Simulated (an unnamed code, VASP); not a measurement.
ZrAs in VASP and in the unnamed code

```xyz
8
Lattice="3.8329 0.0000 0.0000 -1.9164 3.3194 0.0000 0.0000 0.0000 12.8954" Properties=species:S:1:pos:R:3 pbc="T T T"
Zr    0.0000    2.2129    1.5029
Zr    1.9164    1.1065    7.9506
Zr    1.9164    1.1065   11.3925
Zr    0.0000    2.2129    4.9448
As    0.0000    0.0000    0.0000
As    0.0000    0.0000    6.4477
As    0.0000    2.2129    9.6716
As    1.9164    1.1065    3.2239
```

Alike in both runs: task single point; functional PBE; k mesh 6 × 6 × 2; occupations gaussian, width 0.1 eV; no spin polarisation.

|  | VASP | unnamed code |
| --- | --- | --- |
| version | VASP 6.6.1 | unnamed code |
| potentials or method | VASP PAW PBE potentials, release 64 (Zr_sv, As) | scalar-relativistic, plane waves, PAW |
| plane-wave cutoff (eV) | 520 | 420 |
| valence electrons in the cell | 68 | 108 |

VASP gave:

* gap on the k mesh at the Fermi level (eV): none
* pressure (GPa): 0.6
* largest component of the traceless stress (GPa): 0.53
* rms of the force components (eV/Å): 0.001

Estimate the unnamed code's values.

gap on the k mesh at the Fermi level (eV): none; pressure (GPa): 0.4; largest component of the traceless stress (GPa): 0.52; rms of the force components (eV/Å): 0.004.

Atom by atom the forces differ by 0.003 eV/Å (rms over components). A gap of «none» marks a metal or a gap that the smearing closes. The two sets of potentials don't hold the same shells in valence. The unnamed code warned: «structure_snapped_to_symmetry».

Run times:

|  | VASP | unnamed code |
| --- | --- | --- |
| wall time | not given | 7.5 s |
| run on | 1 core | 1 thread |
| processor | Intel Xeon Platinum 8488C (Sapphire Rapids) | Intel Xeon Platinum 8375C (Ice Lake) |
| launch command | `mpirun -np 1 vasp_std > vasp.out` | `dft run input.yaml --threads 1 --pin off --max-ram 2560MiB --backend cpu --events-out ev --progress --plain --runs-dir out` |

Each run was timed once on a host shared with other jobs, which can slow it. A time includes anything else that the run computed. The unnamed code was a development build.
